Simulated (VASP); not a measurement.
# Al2Zn (P-3m1) in VASP: single point with PBEsol

Aim: the single point of Al2Zn with PBEsol.

All numbers are computed with VASP 6.6.1; they aren't measurements. Logs are shortened: lines on timing, memory, paths and dates and some standing lists are left out, and cuts for length are marked.

**1. The cell of the first run**

The structure is trigonal, space group P-3m1 (No. 164). Conventional cell: a = 2.950 Å, b = 2.950 Å, c = 6.980 Å, α = 90.00°, β = 90.00°, γ = 120.00°. Within 3.6 Å of Al (site symmetry 3m) lie 3 Zn at 2.72 Å and 9 Al at 2.95 to 3.22 Å. Within 3.6 Å of Zn (site symmetry -3m) lie 6 Al at 2.72 Å and 6 Zn at 2.95 Å.

**2. Single point, PBEsol (strained and its atoms moved)**

The input, INCAR:

```
ALGO = Fast
EDIFF = 1E-6
ENCUT = 520
GGA = PS
ISIF = 2
ISMEAR = 0
LASPH = T
LCHARG = F
LREAL = F
LWAVE = F
NBANDS = 16
NELM = 80
PREC = Accurate
SIGMA = 0.1
```

The input, KPOINTS:

```
k-points
0
Gamma
  18 18 6
```

The input, POSCAR:

```
Al2Zn
1.0
    2.9504549692      0.0000000000      0.0000000000
   -1.4752274846      2.5551689561      0.0000000000
    0.0000000000      0.0000000000      6.9804781098
Al Zn
2 1
Direct
    0.3333333300      0.6666666700      0.3045826918
    0.6666666700      0.3333333300      0.6954173082
    0.0000000000      0.0000000000      0.0000000000
```

Potentials or basis: VASP PAW PBE potentials, release 64 (Al, Zn).

On the command line:

```sh
> cat potpaw_PBE.64/Al/POTCAR potpaw_PBE.64/Zn/POTCAR > POTCAR
> mpirun -np 1 vasp_std > vasp.out
```

OUTCAR:

```text
EDIFF = 1E-6
   ENCUT = 520
   GGA = PS
   ISIF = 2
   ISMEAR = 0
   LASPH = T
   LREAL = F
   NELM = 80
   PREC = Accurate

 ion  position               nearest neighbor table
   1  0.333  0.667  0.305-   3 2.72   3 2.72   3 2.72   2 3.22   2 3.22   2 3.22
   2  0.667  0.333  0.695-   3 2.72   3 2.72   3 2.72   1 3.22   1 3.22   1 3.22
   3  0.000  0.000  0.000-   1 2.72   2 2.72   2 2.72   1 2.72   2 2.72   1 2.72

  LATTYP: Found a hexagonal cell.
 ALAT       =     2.9504549692
 C/A-ratio  =     2.3658988809

  Lattice vectors:

 A1 = (   2.9504549692,   0.0000000000,   0.0000000000)
 A2 = (  -1.4752274846,   2.5551689561,   0.0000000000)
 A3 = (   0.0000000000,   0.0000000000,   6.9804781098)

Analysis of symmetry for initial positions (statically):
=====================================================================
 Subroutine PRICEL returns:
 Original cell was already a primitive cell.

 Routine SETGRP: Setting up the symmetry group for a
 hexagonal supercell.

 Subroutine GETGRP returns: Found 12 space group operations
 (whereof 12 operations were pure point group operations)
 out of a pool of 24 trial point group operations.

The static configuration has the point symmetry D_3d.

Analysis of symmetry for dynamics (positions and initial velocities):
=====================================================================
 Subroutine PRICEL returns:
 Original cell was already a primitive cell.

 Routine SETGRP: Setting up the symmetry group for a
 hexagonal supercell.

 Subroutine GETGRP returns: Found 12 space group operations
 (whereof 12 operations were pure point group operations)
 out of a pool of 24 trial point group operations.

The dynamic configuration has the point symmetry D_3d.

 Subroutine INISYM returns: Found 12 space group operations
 (whereof 12 operations are pure point group operations),
 and found     1 'primitive' translations

----------------------------------------------------------------------------------------

                                     Primitive cell

  volume of cell :      52.6252

  direct lattice vectors                    reciprocal lattice vectors
     2.950454969  0.000000000  0.000000000     0.338930779  0.195681776  0.000000000
    -1.475227485  2.555168956  0.000000000     0.000000000  0.391363553  0.000000000
     0.000000000  0.000000000  6.980478110     0.000000000  0.000000000  0.143256663

  length of vectors
     2.950454969  2.950454969  6.980478110     0.391363553  0.391363553  0.143256663

  position of ions in fractional coordinates (direct lattice)
     0.333333330  0.666666670  0.304582692
     0.666666670  0.333333330  0.695417308
     0.000000000  0.000000000  0.000000000

  ion indices of the primitive-cell ions
   primitive index   ion index
                 1           1
                 2           2
                 3           3

----------------------------------------------------------------------------------------

 KPOINTS: k-points

Automatic generation of k-mesh.
 Grid dimensions read from file:
 generate k-points for:   18   18    6

 Generating k-lattice:

  Cartesian coordinates                     Fractional coordinates (reciprocal lattice)
     0.018829488  0.010871210  0.000000000     0.055555556  0.000000000  0.000000000
     0.000000000  0.021742420  0.000000000     0.000000000  0.055555556  0.000000000
     0.000000000  0.000000000  0.023876110     0.000000000  0.000000000  0.166666667

  Length of vectors
     0.021742420  0.021742420  0.023876110

  Shift w.r.t. Gamma in fractional coordinates (k-lattice)
     0.000000000  0.000000000  0.000000000

 Subroutine IBZKPT returns following result:
 ===========================================

 Found    202 irreducible k-points:

 Following reciprocal coordinates:
            Coordinates               Weight
  0.000000  0.000000  0.000000      1.000000
  0.055556  0.000000  0.000000      6.000000
  0.111111  0.000000  0.000000      6.000000
  0.166667  0.000000  0.000000      6.000000
  0.222222  0.000000  0.000000      6.000000
  0.277778  0.000000  0.000000      6.000000
[... 16 lines left out ...]
  0.333333  0.111111  0.000000     12.000000
  0.388889  0.111111  0.000000     12.000000
 [... further k-points ...]
   k-points           NKPTS =    202   k-points in BZ     NKDIM =    202   number of bands    NBANDS=     16
   number of dos      NEDOS =    301   number of ions     NIONS =      3
   total plane-waves  NPLWV =  31104
   dimension x,y,z NGX =    24 NGY =   24 NGZ =   54
   dimension x,y,z NGXF=    48 NGYF=   48 NGZF=  108
   ions per type =               2   1
   NGX,Y,Z   is equivalent  to a cutoff of  13.52, 13.52, 12.86 a.u.
   NGXF,Y,Z  is equivalent  to a cutoff of  27.05, 27.05, 25.72 a.u.
 SYSTEM =  unknown system
   PREC   = accura    normal or accurate (medium, high low for compatibility)
   ISTART =      0    job   : 0-new  1-cont  2-samecut
   ICHARG =      2    charge: 1-file 2-atom 10-const
   ISPIN  =      1    spin polarized calculation?
   LNONCOLLINEAR =      F non collinear calculations
   LSORBIT =      F    spin-orbit coupling
   LASPH  =      T    aspherical Exc in radial PAW
   ENCUT  =  520.0 eV  38.22 Ry    6.18 a.u.   5.49  5.49 12.98*2*pi/ulx,y,z
   NELM   =     80;   NELMIN=  2; NELMDL= -5     # of ELM steps
   EDIFF  = 0.1E-05   stopping-criterion for ELM
   LREAL  =      F    real-space projection
   EDIFFG = 0.1E-04   stopping-criterion for IOM
   NSW    =      0    number of steps for IOM
   IBRION =     -1    ionic relax: 0-MD 1-quasi-New 2-CG
   NFREE  =      0    steps in history (QN), initial steepest desc. (CG)
   ISIF   =      2    stress and relaxation
   ISYM   =      2    0-nonsym 1-usesym 2-fastsym
   POTIM  = 0.5000    time-step for ionic-motion
   TEBEG  =    0.0;   TEEND  =   0.0 temperature during run
   PSTRESS=    0.0 pullay stress
   NELECT =      18.0000    total number of electrons
   NUPDOWN=      -1.0000    fix difference up-down
   EMIN   =  10.00;   EMAX   =-10.00  energy-range for DOS
   EFERMI =   0.00;   METHOD = LEGACY
   ISMEAR =     0;   SIGMA  =   0.10  broadening in eV -4-tet -1-fermi 0-gaus
   EFERMI_NEDOS =   21; number of points for ismear=-14 and -15
   IALGO  =     68    algorithm
   IMIX   =      4    mixing-type and parameters
     AMIX     =   0.40;   BMIX     =  1.00
     AMIX_MAG =   1.60;   BMIX_MAG =  1.00
  volume/ion in A,a.u.               =      17.54       118.38
  Fermi-wavevector in a.u.,A,eV,Ry     =   1.144900  2.163548 17.834477  1.310797
  Thomas-Fermi vector in A             =   2.281591
   LORBIT       =      0    0 simple, 1 ext, 2 COOP (PROOUT), +10 PAW based schemes
   GGA     = PS    functional components
   LHFCALC =     F    Hartree Fock is set to
   AEXX    =    0.0000 exact exchange contribution
   IVDW    =     0    specifies the selected vdW correction
   LEPSILON=     F    determine dielectric tensor
   LRPA    =     F    only Hartree local field effects (RPA)
 non-spin polarized calculation
 RMM-DIIS sequential band-by-band and
 Gauss-broadening in eV      SIGMA  =   0.10
  energy-cutoff  :      520.00
  volume of cell :       52.63
 maximum number of plane-waves:      1458
 NGX is ok and might be reduce to    24
   NGX = 11   NGY = 11   NGZ = 25

 number of electron      17.9999989 magnetization

 Free energy of the ion-electron system (eV)
  ---------------------------------------------------
  ext. energy  EPLUGINS =         0.00000000
  ---------------------------------------------------
  free energy    TOTEN  =        -9.43669644 eV

  energy without entropy =       -9.43019597  energy(sigma->0) =       -9.43344620

 E-fermi :   5.6572     XC(G=0): -10.3410

 val. band max:        5.6452919354   @ k =  -0.1111   0.3889   0.3333
 cond. band min:       5.6711578720   @ k =   0.1667   0.1667   0.3333
 fundamental gap:      0.0258659367
 Fermi energy:         5.6572250747

 k-point     1 :       0.0000    0.0000    0.0000
  band No.  band energies     occupation
      1      -4.7947      2.00000
      2      -2.3710      2.00000
      3      -2.1545      2.00000
      4      -1.9278      2.00000
      5      -1.9278      2.00000
      6      -1.7224      2.00000
[... 8 lines left out ...]
     15      18.0712      0.00000
     16      18.0925      0.00000

 k-point     2 :       0.0556    0.0000    0.0000
  band No.  band energies     occupation
      1      -4.7241      2.00000
      2      -2.3460      2.00000
      3      -2.1538      2.00000
      4      -1.9317      2.00000
      5      -1.9153      2.00000
      6      -1.7249      2.00000
[... 8 lines left out ...]
     15      17.0066      0.00000
     16      17.5728      0.00000

 k-point     3 :       0.1111    0.0000    0.0000
  band No.  band energies     occupation
      1      -4.5134      2.00000
      2      -2.2804      2.00000
      3      -2.1602      2.00000
      4      -1.9440      2.00000
      5      -1.8792      2.00000
      6      -1.7320      2.00000
[... 8 lines left out ...]
     15      16.2859      0.00000
     16      16.7638      0.00000

 k-point     4 :       0.1667    0.0000    0.0000
  band No.  band energies     occupation
      1      -4.1662      2.00000
      2      -2.2100      2.00000
      3      -2.1723      2.00000
      4      -1.9527      2.00000
      5      -1.8247      2.00000
      6      -1.7413      2.00000
[... 8 lines left out ...]
     15      15.4789      0.00000
     16      15.5594      0.00000
[... 324 lines left out ...]
 k-point    22 :       0.2778    0.1111    0.0000
  band No.  band energies     occupation
      1      -2.4373      2.00000
      2      -2.2521      2.00000
      3      -2.1171      2.00000
      4      -1.8347      2.00000
      5      -1.7739      2.00000
      6      -1.3210      2.00000
[... 8 lines left out ...]
     15      11.7174      0.00000
     16      12.9200      0.00000

 k-point    23 :       0.3333    0.1111    0.0000
  band No.  band energies     occupation
      1      -2.3324      2.00000
      2      -2.2034      2.00000
      3      -2.0350      2.00000
      4      -1.8454      2.00000
      5      -1.6517      2.00000
      6      -0.7238      2.00000
[... 8 lines left out ...]
     15      11.7104      0.00000
     16      12.5975      0.00000

 k-point    24 :       0.3889    0.1111    0.0000
  band No.  band energies     occupation
      1      -2.3412      2.00000
      2      -2.2076      2.00000
      3      -1.9574      2.00000
      4      -1.8565      2.00000
      5      -1.5842      2.00000
      6       0.2143      2.00000
[... 8 lines left out ...]
     15      12.1034      0.00000
     16      12.6688      0.00000

 [... further k-points ...]

------------------------ aborting loop because EDIFF is reached ----------------------------------------

  FORCE on cell =-STRESS in cart. coord.  units (eV):
  Direction    XX          YY          ZZ          XY          YZ          ZX
  --------------------------------------------------------------------------------------
  -------------------------------------------------------------------------------------
  Total       -2.0340050     -2.0340050     -1.6223205      0.0000000      0.0000000      0.0000000
  in kB      -61.9253985    -61.9253985    -49.3916406      0.0000000      0.0000000      0.0000000
  external PRESSURE =     -57.7474792 kB  Pullay stress =       0.0000000 kB

 VOLUME and BASIS-vectors are now :
 -----------------------------------------------------------------------------
  energy-cutoff  :      520.00
  volume of cell :       52.63
      direct lattice vectors                 reciprocal lattice vectors
     2.950454969  0.000000000  0.000000000     0.338930779  0.195681776  0.000000000
    -1.475227485  2.555168956  0.000000000     0.000000000  0.391363553  0.000000000
     0.000000000  0.000000000  6.980478110     0.000000000  0.000000000  0.143256663

 POSITION                                       TOTAL-FORCE (eV/Angst)
 -----------------------------------------------------------------------------------
     -0.00000      1.70345      2.12613        -0.000000      0.000000      0.720565
      1.47523      0.85172      4.85435        -0.000000      0.000000     -0.720565
      0.00000      0.00000      0.00000         0.000000      0.000000      0.000000
 -----------------------------------------------------------------------------------
    total drift:                                0.000000      0.000000      0.000000

  FREE ENERGIE OF THE ION-ELECTRON SYSTEM (eV)
  ---------------------------------------------------
  free  energy   TOTEN  =        -9.4366964377 eV

  energy  without entropy=       -9.4301959690  energy(sigma->0) =       -9.43344620
```

It took 2.9 min on 1 thread of Intel Xeon 8259CL, shared host; peak memory 0.3 GiB.

What came out:

| Property | Result |
| --- | --- |
| Free energy | -9.4367 eV |
| Pressure | -5.8 GPa |
| Largest force | 0.721 eV/Å |
| Band gap on the k mesh | zero (bands 9 and 10 overlap by 4.19 eV) |

Forces on the atoms (eV/Å):
```
Al   0.000  0.000  0.721
Al   0.000  0.000 -0.721
Zn   0.000  0.000  0.000
```

Caveat: the cell differs from its parent crystal (strained and its atoms moved); the cell stands under tension; the PAW data sets were made with another functional, which shifts forces and pressure a little.

The gap in the log of VASP goes by the Fermi energy; the results here count the filled bands.